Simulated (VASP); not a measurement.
## A few sheets of TiTe2: what the settings do to the work function

Aim: find which settings matter for a slab model of a few sheets of TiTe2, and what they cost.

Program: VASP 6.6.1. Level of theory: LDA, no spin polarisation; plane waves and PAW (Te, Ti), in the first sound run; inputs show where later runs differ. Results are calculated unless marked as measured.

Report form: the programs' logs are mostly left out.

### Step 1. The starting structure

The cell holds 6 atoms: 4 Te and 2 Ti. Cell: a = 3.777 Å, b = 3.777 Å, c = 24.913 Å, α = 90.0°, β = 90.0°, γ = 120.0°. It derives from TiTe2. a few sheets cut from a layered arrangement of the crystal. Vacuum lies along c.

### Step 2. The base run

The base run sets the number that all others are held against.

Contents of INCAR:

```
SYSTEM = TiTe2
PREC = Normal
ENCUT = 350
EDIFF = 1E-06
NELM = 120
ISMEAR = 0
SIGMA = 0.05
LREAL = .FALSE.
ALGO = Normal
GGA = CA
NBANDS = 22
LASPH = .TRUE.
LORBIT = 11
LWAVE = .FALSE.
LCHARG = .FALSE.
KPAR = 4
IDIPOL = 3
LDIPOL = .TRUE.
DIPOL = 0.5 0.5 0.5
LVHAR = .TRUE.
LVACPOTAV = .TRUE.
NEDOS = 1500
```

Contents of POSCAR:

```
TiTe2
1.0
    3.7770000000      0.0000000000      0.0000000000
   -1.8885000000      3.2709779500      0.0000000000
    0.0000000000      0.0000000000     24.9133488000
Te Ti
4 2
Direct
    0.6666666670      0.3333333330      0.6989565690
    0.3333333330      0.6666666670      0.5618674600
    0.6666666670      0.3333333330      0.4381325400
    0.3333333330      0.6666666670      0.3010434310
    0.0000000000      0.0000000000      0.6304120140
    0.0000000000      0.0000000000      0.3695879860
```

Contents of KPOINTS:

```
Automatic mesh
0
Gamma
9 9 1
0 0 0
```

Potentials, in the order of the species: Te and Ti (PBE family, release 64).

Started as:

```sh
> mpirun -np 4 vasp_std
```

The job ended after 7.4 s (4 MPI ranks of Intel Xeon 6975P-C (Granite Rapids), shared host; peak memory 0.74 GiB; 26 s of CPU time).

This run has no spin polarisation, although Ti can carry a moment. The PAW data sets were made with PBE, though LDA sets exist; this is a small mismatch. The data set Ti keeps the semicore shell frozen, which is cheaper and a little less accurate.

This step gave:

```yaml
electronic_cycles: 26
electrons: 32
free_energy_toten: -36.21 eV
energy_at_zero_smearing: -36.21 eV
fermi_energy: 0.2515 eV
metallic: yes
dipole_moment: 0, 0, 0 e·Å
vacuum_levels: 5.483, 5.483 eV
work_functions_of_the_upper_and_lower_face: 5.231, 5.231 eV
highest_filled_level_below_the_vacuum: 5.231 eV
```

Zero at the Fermi level. Table of planar average of the electrostatic potential by height:

height (Å), planar average of the electrostatic potential (eV) and a bar from the least value:
```
      0.0        5.2 ##############################
      0.5        5.2 ##############################
      1.0        5.2 ##############################
      1.5        5.2 ##############################
      2.0        5.2 ##############################
      2.5        5.2 ##############################
      3.0        5.2 ##############################
      3.5        5.2 ##############################
      4.0        5.2 ##############################
      4.5        5.2 ##############################
      5.0        5.2 ##############################
      5.5        5.0 ##############################
      6.0        4.4 #############################
      6.5        1.8 #########################
      7.0       -8.5 ##########
      7.5      -15.1 
      8.0       -9.8 ########
      8.5       -2.3 ###################
      9.0       -2.2 ###################
      9.5       -2.1 ###################
     10.0       -3.0 ##################
     10.5      -11.5 #####
     11.0      -14.9 
     11.5       -6.6 #############
     12.0        2.3 ##########################
     12.5        3.7 ############################
     13.0        1.6 #########################
     13.5       -8.7 ##########
     14.0      -15.2 
     14.5       -9.9 ########
     15.0       -2.4 ###################
     15.5       -2.2 ###################
     16.0       -2.1 ###################
     16.5       -2.9 ##################
     17.0      -11.4 ######
     17.5      -14.7 #
     18.0       -6.4 #############
     18.5        2.6 ##########################
     19.0        4.6 #############################
     19.5        5.1 ##############################
     20.0        5.2 ##############################
     20.5        5.2 ##############################
     21.0        5.2 ##############################
     21.5        5.2 ##############################
     22.0        5.2 ##############################
     22.5        5.2 ##############################
     23.0        5.2 ##############################
     23.5        5.2 ##############################
     24.0        5.2 ##############################
     24.5        5.2 ##############################
```

Density of states in the PAW spheres, an atom over height of the layer and energy from the Fermi level.

Ten even steps from '_' (0.00 states/eV) to '@' (2.20 states/eV), each cell a mean:
```
__@@____@@__
__--____--__
..::....::..
............
::--::::--::
--##----##--
--++::::++--
::--::::--::
..::....::..
............
::::....::::
....::::....
....::::....
____________
____________
____________
____________
____________
____________
____________
____________
____________
```
Columns: height of the layer (Å) from 7.5 to 17.4 (not evenly spaced); rows upwards: energy from the Fermi level (eV) from -7.9 to 0.5.

Force by atom:

| atom | x (eV/Å) | y (eV/Å) | z (eV/Å) | size |
| --- | --- | --- | --- | --- |
| Te1 | 0.000 | 0.000 | -0.260 | 0.260 |
| Te2 | 0.000 | 0.000 | 0.282 | 0.282 |
| Te3 | 0.000 | 0.000 | -0.282 | 0.282 |
| Te4 | 0.000 | 0.000 | 0.260 | 0.260 |
| Ti5 | 0.000 | 0.000 | -0.138 | 0.138 |
| Ti6 | 0.000 | 0.000 | 0.138 | 0.138 |

The highest filled level lies 5.23 eV below the vacuum at the upper face.

The map of layer states is cut here 0.5 eV above the Fermi level, so it leaves out the states above that.

### Step 3. Another mesh, mesh points along a 3, k-mesh 3×3×1

The mesh decides how well the Fermi level or the band edge is found.

Changes to INCAR since step 2:

```diff
@@ -15,3 +15,3 @@
 LCHARG = .FALSE.
-KPAR = 4
+NCORE = 4
 IDIPOL = 3
@@ -21,2 +21 @@
 LVACPOTAV = .TRUE.
-NEDOS = 1500
```

POSCAR is that of step 2.

Contents of KPOINTS:

```
Automatic mesh
0
Gamma
3 3 1
0 0 0
```

Started as:

```sh
> mpirun -np 4 vasp_std
```

Wall time 3.2 s (4 MPI ranks); peak memory 0.45 GiB.

This step gave:

- free energy (TOTEN): -35.84 eV
- energy at zero smearing: -35.83 eV
- Fermi energy: 0.2821 eV
- vacuum levels: 5.514, 5.514 eV
- work functions of the upper and lower face: 5.232, 5.232 eV
- highest filled level below the vacuum: 5.232 eV

Force by atom:

| atom | x (eV/Å) | y (eV/Å) | z (eV/Å) | size |
| --- | --- | --- | --- | --- |
| Te1 | 0.000 | 0.000 | -0.206 | 0.206 |
| Te2 | 0.000 | 0.000 | 0.505 | 0.505 |
| Te3 | 0.000 | 0.000 | -0.505 | 0.505 |
| Te4 | 0.000 | 0.000 | 0.206 | 0.206 |
| Ti5 | 0.000 | 0.000 | -0.294 | 0.294 |
| Ti6 | 0.000 | 0.000 | 0.294 | 0.294 |

Against the base run its depth below the vacuum changes by +0.00 eV and the energy by +63.1 meV an atom.

### Step 4. Another mesh, mesh points along a 6, k-mesh 6×6×1

Changes to INCAR since step 3:

```diff
@@ -15,3 +15,3 @@
 LCHARG = .FALSE.
-NCORE = 4
+KPAR = 4
 IDIPOL = 3
```

POSCAR is that of step 3.

Contents of KPOINTS:

```
Automatic mesh
0
Gamma
6 6 1
0 0 0
```

Started as:

```sh
> mpirun -np 4 vasp_std
```

Elapsed: 5.8 s, on 4 MPI ranks; peak memory 0.69 GiB.

Against the base run its depth below the vacuum changes by +0.06 eV and the energy by +3.7 meV an atom.

### Step 5. Another mesh, mesh points along a 12, k-mesh 12×12×1

INCAR is that of step 4.

POSCAR is that of step 4.

Contents of KPOINTS:

```
Automatic mesh
0
Gamma
12 12 1
0 0 0
```

Started as:

```sh
> mpirun -np 4 vasp_std
```

Elapsed: 10 s, on 4 MPI ranks; peak memory 0.81 GiB.

Against the base run its depth below the vacuum changes by -0.02 eV and the energy by -1.0 meV an atom.

### Step 6. Comparing the runs

Times are for 4 MPI ranks of Intel Xeon 6975P-C (Granite Rapids), shared host. Results by setting:

| no. | mesh points along a | highest filled level below the vacuum (eV) | energy at zero smearing (eV) | time | memory (GiB) |
| --- | --- | --- | --- | --- | --- |
| 1 | 3 | 5.232 | -35.83 | 3.2 s | 0.45 |
| 2 | 6 | 5.295 | -36.18 | 5.8 s | 0.69 |
| 3 | 12 | 5.212 | -36.21 | 10 s | 0.81 |

### Step 7. Another vacuum, vacuum width 5

Too little vacuum lets the faces of neighbouring images overlap, and too much only costs plane waves.

INCAR is that of step 5.

Contents of POSCAR:

```
TiTe2
1.0
    3.7770000000      0.0000000000      0.0000000000
   -1.8885000000      3.2709779500      0.0000000000
    0.0000000000      0.0000000000     14.9133487991
Te Ti
4 2
Direct
    0.6666666670      0.3333333330      0.8323649481
    0.3333333330      0.6666666670      0.6033520795
    0.6666666670      0.3333333330      0.3966479205
    0.3333333330      0.6666666670      0.1676350519
    0.0000000000      0.0000000000      0.7178585130
    0.0000000000      0.0000000000      0.2821414870
```

Contents of KPOINTS:

```
Automatic mesh
0
Gamma
9 9 1
0 0 0
```

Started as:

```sh
> mpirun -np 4 vasp_std
```

Wall time 3.6 s (4 MPI ranks); peak memory 0.59 GiB; 12 s of CPU time.

Numbers from this step:

* electronic cycles: 16
* free energy (TOTEN): -36.22 eV
* energy at zero smearing: -36.22 eV
* Fermi energy: 3.925 eV

Force by atom:

| atom | x (eV/Å) | y (eV/Å) | z (eV/Å) | size |
| --- | --- | --- | --- | --- |
| Te1 | 0.000 | 0.000 | -0.225 | 0.225 |
| Te2 | 0.000 | 0.000 | 0.293 | 0.293 |
| Te3 | 0.000 | 0.000 | -0.293 | 0.293 |
| Te4 | 0.000 | 0.000 | 0.225 | 0.225 |
| Ti5 | 0.000 | 0.000 | -0.156 | 0.156 |
| Ti6 | 0.000 | 0.000 | 0.156 | 0.156 |

The program found no flat vacuum in this gap and printed no vacuum level, so no level below the vacuum can be given.

### Step 8. Another vacuum, vacuum width 8

INCAR is that of step 7.

Contents of POSCAR:

```
TiTe2
1.0
    3.7770000000      0.0000000000      0.0000000000
   -1.8885000000      3.2709779500      0.0000000000
    0.0000000000      0.0000000000     17.9133487991
Te Ti
4 2
Direct
    0.6666666670      0.3333333330      0.7767028351
    0.3333333330      0.6666666670      0.5860434097
    0.6666666670      0.3333333330      0.4139565903
    0.3333333330      0.6666666670      0.2232971649
    0.0000000000      0.0000000000      0.6813731217
    0.0000000000      0.0000000000      0.3186268783
```

KPOINTS is that of step 7.

Started as:

```sh
> mpirun -np 4 vasp_std
```

Elapsed: 4.8 s, on 4 MPI ranks; peak memory 0.62 GiB.

The program found no flat vacuum in this gap and printed no vacuum level, so no level below the vacuum can be given.

### Step 9. Another vacuum, vacuum width 24

INCAR is that of step 8.

Contents of POSCAR:

```
TiTe2
1.0
    3.7770000000      0.0000000000      0.0000000000
   -1.8885000000      3.2709779500      0.0000000000
    0.0000000000      0.0000000000     33.9133487991
Te Ti
4 2
Direct
    0.6666666670      0.3333333330      0.6461570318
    0.3333333330      0.6666666670      0.5454489357
    0.6666666670      0.3333333330      0.4545510643
    0.3333333330      0.6666666670      0.3538429682
    0.0000000000      0.0000000000      0.5958029834
    0.0000000000      0.0000000000      0.4041970166
```

KPOINTS is that of step 8.

Started as:

```sh
> mpirun -np 4 vasp_std
```

It took 10 s on 4 MPI ranks; peak memory 0.86 GiB.

Against the base run its depth below the vacuum changes by +0.00 eV and the energy by +0.1 meV an atom.

### Step 10. The series together

Times are for 4 MPI ranks of Intel Xeon 6975P-C (Granite Rapids), shared host. Results by setting:

| no. | vacuum width | electronic cycles | pressure (GPa) | time | memory (GiB) |
| --- | --- | --- | --- | --- | --- |
| 1 | 5 | 16 | -3.415 | 3.6 s | 0.59 |
| 2 | 8 | 20 | -2.844 | 4.8 s | 0.62 |
| 3 | 24 | 28 | -1.503 | 10 s | 0.86 |

### Step 11. A lower cutoff, ENCUT 210

A lower cutoff is cheaper, and the test is whether a potential difference survives it better than the total energy.

Changes to INCAR since step 9:

```diff
@@ -2,3 +2,3 @@
 PREC = Normal
-ENCUT = 350
+ENCUT = 210
 EDIFF = 1E-06
```

Contents of POSCAR:

```
TiTe2
1.0
    3.7770000000      0.0000000000      0.0000000000
   -1.8885000000      3.2709779500      0.0000000000
    0.0000000000      0.0000000000     24.9133488000
Te Ti
4 2
Direct
    0.6666666670      0.3333333330      0.6989565690
    0.3333333330      0.6666666670      0.5618674600
    0.6666666670      0.3333333330      0.4381325400
    0.3333333330      0.6666666670      0.3010434310
    0.0000000000      0.0000000000      0.6304120140
    0.0000000000      0.0000000000      0.3695879860
```

KPOINTS is that of step 9.

Started as:

```sh
> mpirun -np 4 vasp_std
```

Run time: 4.2 s. Hardware: 4 MPI ranks; peak memory 0.55 GiB.

This step gave:

* electronic cycles: 26
* Fermi energy: 0.2532 eV
* vacuum levels: 5.482, 5.482 eV
* work functions of the upper and lower face: 5.229, 5.229 eV
* highest filled level below the vacuum: 5.229 eV

Against the base run its depth below the vacuum changes by -0.00 eV and the energy by -0.5 meV an atom.

### Step 12. A lower cutoff, ENCUT 280

Changes to INCAR since step 11:

```diff
@@ -2,3 +2,3 @@
 PREC = Normal
-ENCUT = 210
+ENCUT = 280
 EDIFF = 1E-06
```

POSCAR is that of step 11.

KPOINTS is that of step 11.

Started as:

```sh
> mpirun -np 4 vasp_std
```

Run time: 5.2 s. Hardware: 4 MPI ranks; peak memory 0.65 GiB; 18 s of CPU time.

This step gave:

| Property | Result |
| --- | --- |
| Fermi energy | 0.2516 eV |
| vacuum levels | 5.483, 5.483 eV |
| work functions of the upper and lower face | 5.231, 5.231 eV |
| highest filled level below the vacuum | 5.231 eV |

Against the base run its depth below the vacuum changes by -0.00 eV and the energy by -0.1 meV an atom.

### Step 13. Another smearing width, SIGMA 0.02

The width trades sharpness at the Fermi level against the mesh needed.

Changes to INCAR since step 12:

```diff
@@ -2,3 +2,3 @@
 PREC = Normal
-ENCUT = 280
+ENCUT = 350
 EDIFF = 1E-06
@@ -6,3 +6,3 @@
 ISMEAR = 0
-SIGMA = 0.05
+SIGMA = 0.02
 LREAL = .FALSE.
```

POSCAR is that of step 12.

KPOINTS is that of step 12.

Started as:

```sh
> mpirun -np 4 vasp_std
```

Run time: 7.4 s. Hardware: 4 MPI ranks; peak memory 0.74 GiB.

Numbers from this step:

* Fermi energy: 0.2478 eV
* vacuum levels: 5.484, 5.484 eV
* work functions of the upper and lower face: 5.236, 5.236 eV
* highest filled level below the vacuum: 5.236 eV

Against the base run its depth below the vacuum changes by +0.00 eV and the energy by +0.1 meV an atom.

### Step 14. Another smearing width, SIGMA 0.4

Changes to INCAR since step 13:

```diff
@@ -6,3 +6,3 @@
 ISMEAR = 0
-SIGMA = 0.02
+SIGMA = 0.4
 LREAL = .FALSE.
```

POSCAR is that of step 13.

KPOINTS is that of step 13.

Started as:

```sh
> mpirun -np 4 vasp_std
```

Wall time 7.4 s (4 MPI ranks); peak memory 0.73 GiB; 26 s of CPU time.

This step gave:

| Quantity | Value |
| --- | --- |
| electronic cycles | 25 |
| free energy (TOTEN) | -36.32 eV |
| energy at zero smearing | -36.20 eV |
| Fermi energy | 0.2532 eV |
| vacuum levels | 5.465, 5.465 eV |
| work functions of the upper and lower face | 5.212, 5.212 eV |
| highest filled level below the vacuum | 5.212 eV |

Against the base run its depth below the vacuum changes by -0.02 eV and the energy by +0.8 meV an atom.

### Step 15. Another level, functional PBE, disp none

This step: PBE, no spin polarisation; plane waves and PAW (Te, Ti) (VASP 6.6.1).

Beside the numerical settings stands the choice of exchange and correlation.

Changes to INCAR since step 14:

```diff
@@ -6,6 +6,6 @@
 ISMEAR = 0
-SIGMA = 0.4
+SIGMA = 0.05
 LREAL = .FALSE.
 ALGO = Normal
-GGA = CA
+GGA = PE
 NBANDS = 22
```

POSCAR is that of step 14.

KPOINTS is that of step 14.

Started as:

```sh
> mpirun -np 4 vasp_std
```

Elapsed: 9.8 s, on 4 MPI ranks; peak memory 0.85 GiB.

Numbers from this step:

```yaml
free_energy_toten: -32.16 eV
energy_at_zero_smearing: -32.16 eV
fermi_energy: 0.5388 eV
vacuum_levels: 5.489, 5.489 eV
work_functions_of_the_upper_and_lower_face: 4.950, 4.950 eV
highest_filled_level_below_the_vacuum: 4.950 eV
```

Force by atom:

| atom | x (eV/Å) | y (eV/Å) | z (eV/Å) | size |
| --- | --- | --- | --- | --- |
| Te1 | 0.000 | 0.000 | 0.209 | 0.209 |
| Te2 | 0.000 | 0.000 | 0.031 | 0.031 |
| Te3 | 0.000 | 0.000 | -0.031 | 0.031 |
| Te4 | 0.000 | 0.000 | -0.209 | 0.209 |
| Ti5 | 0.000 | 0.000 | -0.123 | 0.123 |
| Ti6 | 0.000 | 0.000 | 0.123 | 0.123 |

Against the base run its depth below the vacuum changes by -0.28 eV.

### Step 16. Another level, functional PBEsol, disp none

This step: PBEsol, no spin polarisation; plane waves and PAW (Te, Ti) (VASP 6.6.1).

Changes to INCAR since step 15:

```diff
@@ -9,3 +9,3 @@
 ALGO = Normal
-GGA = PE
+GGA = PS
 NBANDS = 22
```

POSCAR is that of step 15.

KPOINTS is that of step 15.

Started as:

```sh
> mpirun -np 4 vasp_std
```

Run time: 9.8 s. Hardware: 4 MPI ranks; peak memory 0.84 GiB; 35 s of CPU time.

The PAW data sets were made with PBE, which is usual practice but a small mismatch for other functionals.

Against the base run its depth below the vacuum changes by -0.21 eV.

### Step 17. Another level, functional RPBE, disp none

This step: RPBE, no spin polarisation; plane waves and PAW (Te, Ti) (VASP 6.6.1).

Changes to INCAR since step 16:

```diff
@@ -9,3 +9,3 @@
 ALGO = Normal
-GGA = PS
+GGA = RP
 NBANDS = 22
```

POSCAR is that of step 16.

KPOINTS is that of step 16.

Started as:

```sh
> mpirun -np 4 vasp_std
```

The job ended after 9.8 s (4 MPI ranks; peak memory 0.84 GiB).

Against the base run its depth below the vacuum changes by -0.39 eV.

[end of part 1 of 2]

[Lines on the potential files, build, host, timing and source positions are cut from VASP's logs without a mark.]

[Logs are printed without paths, hosts, clocks, repeated set-up lines and the standing remarks that a program may print on its own settings, such as how far it seeks lower states.]

[Hosts, paths, dates, database ids (printed as entryN), source tags and the programs' standing remarks are cut or masked in the printed files.]

[Runs that stopped without an error message from VASP are left out.]

[In band tables of VASP the shares of atoms and orbitals are scaled to a sum of 1 inside the atoms' spheres.]
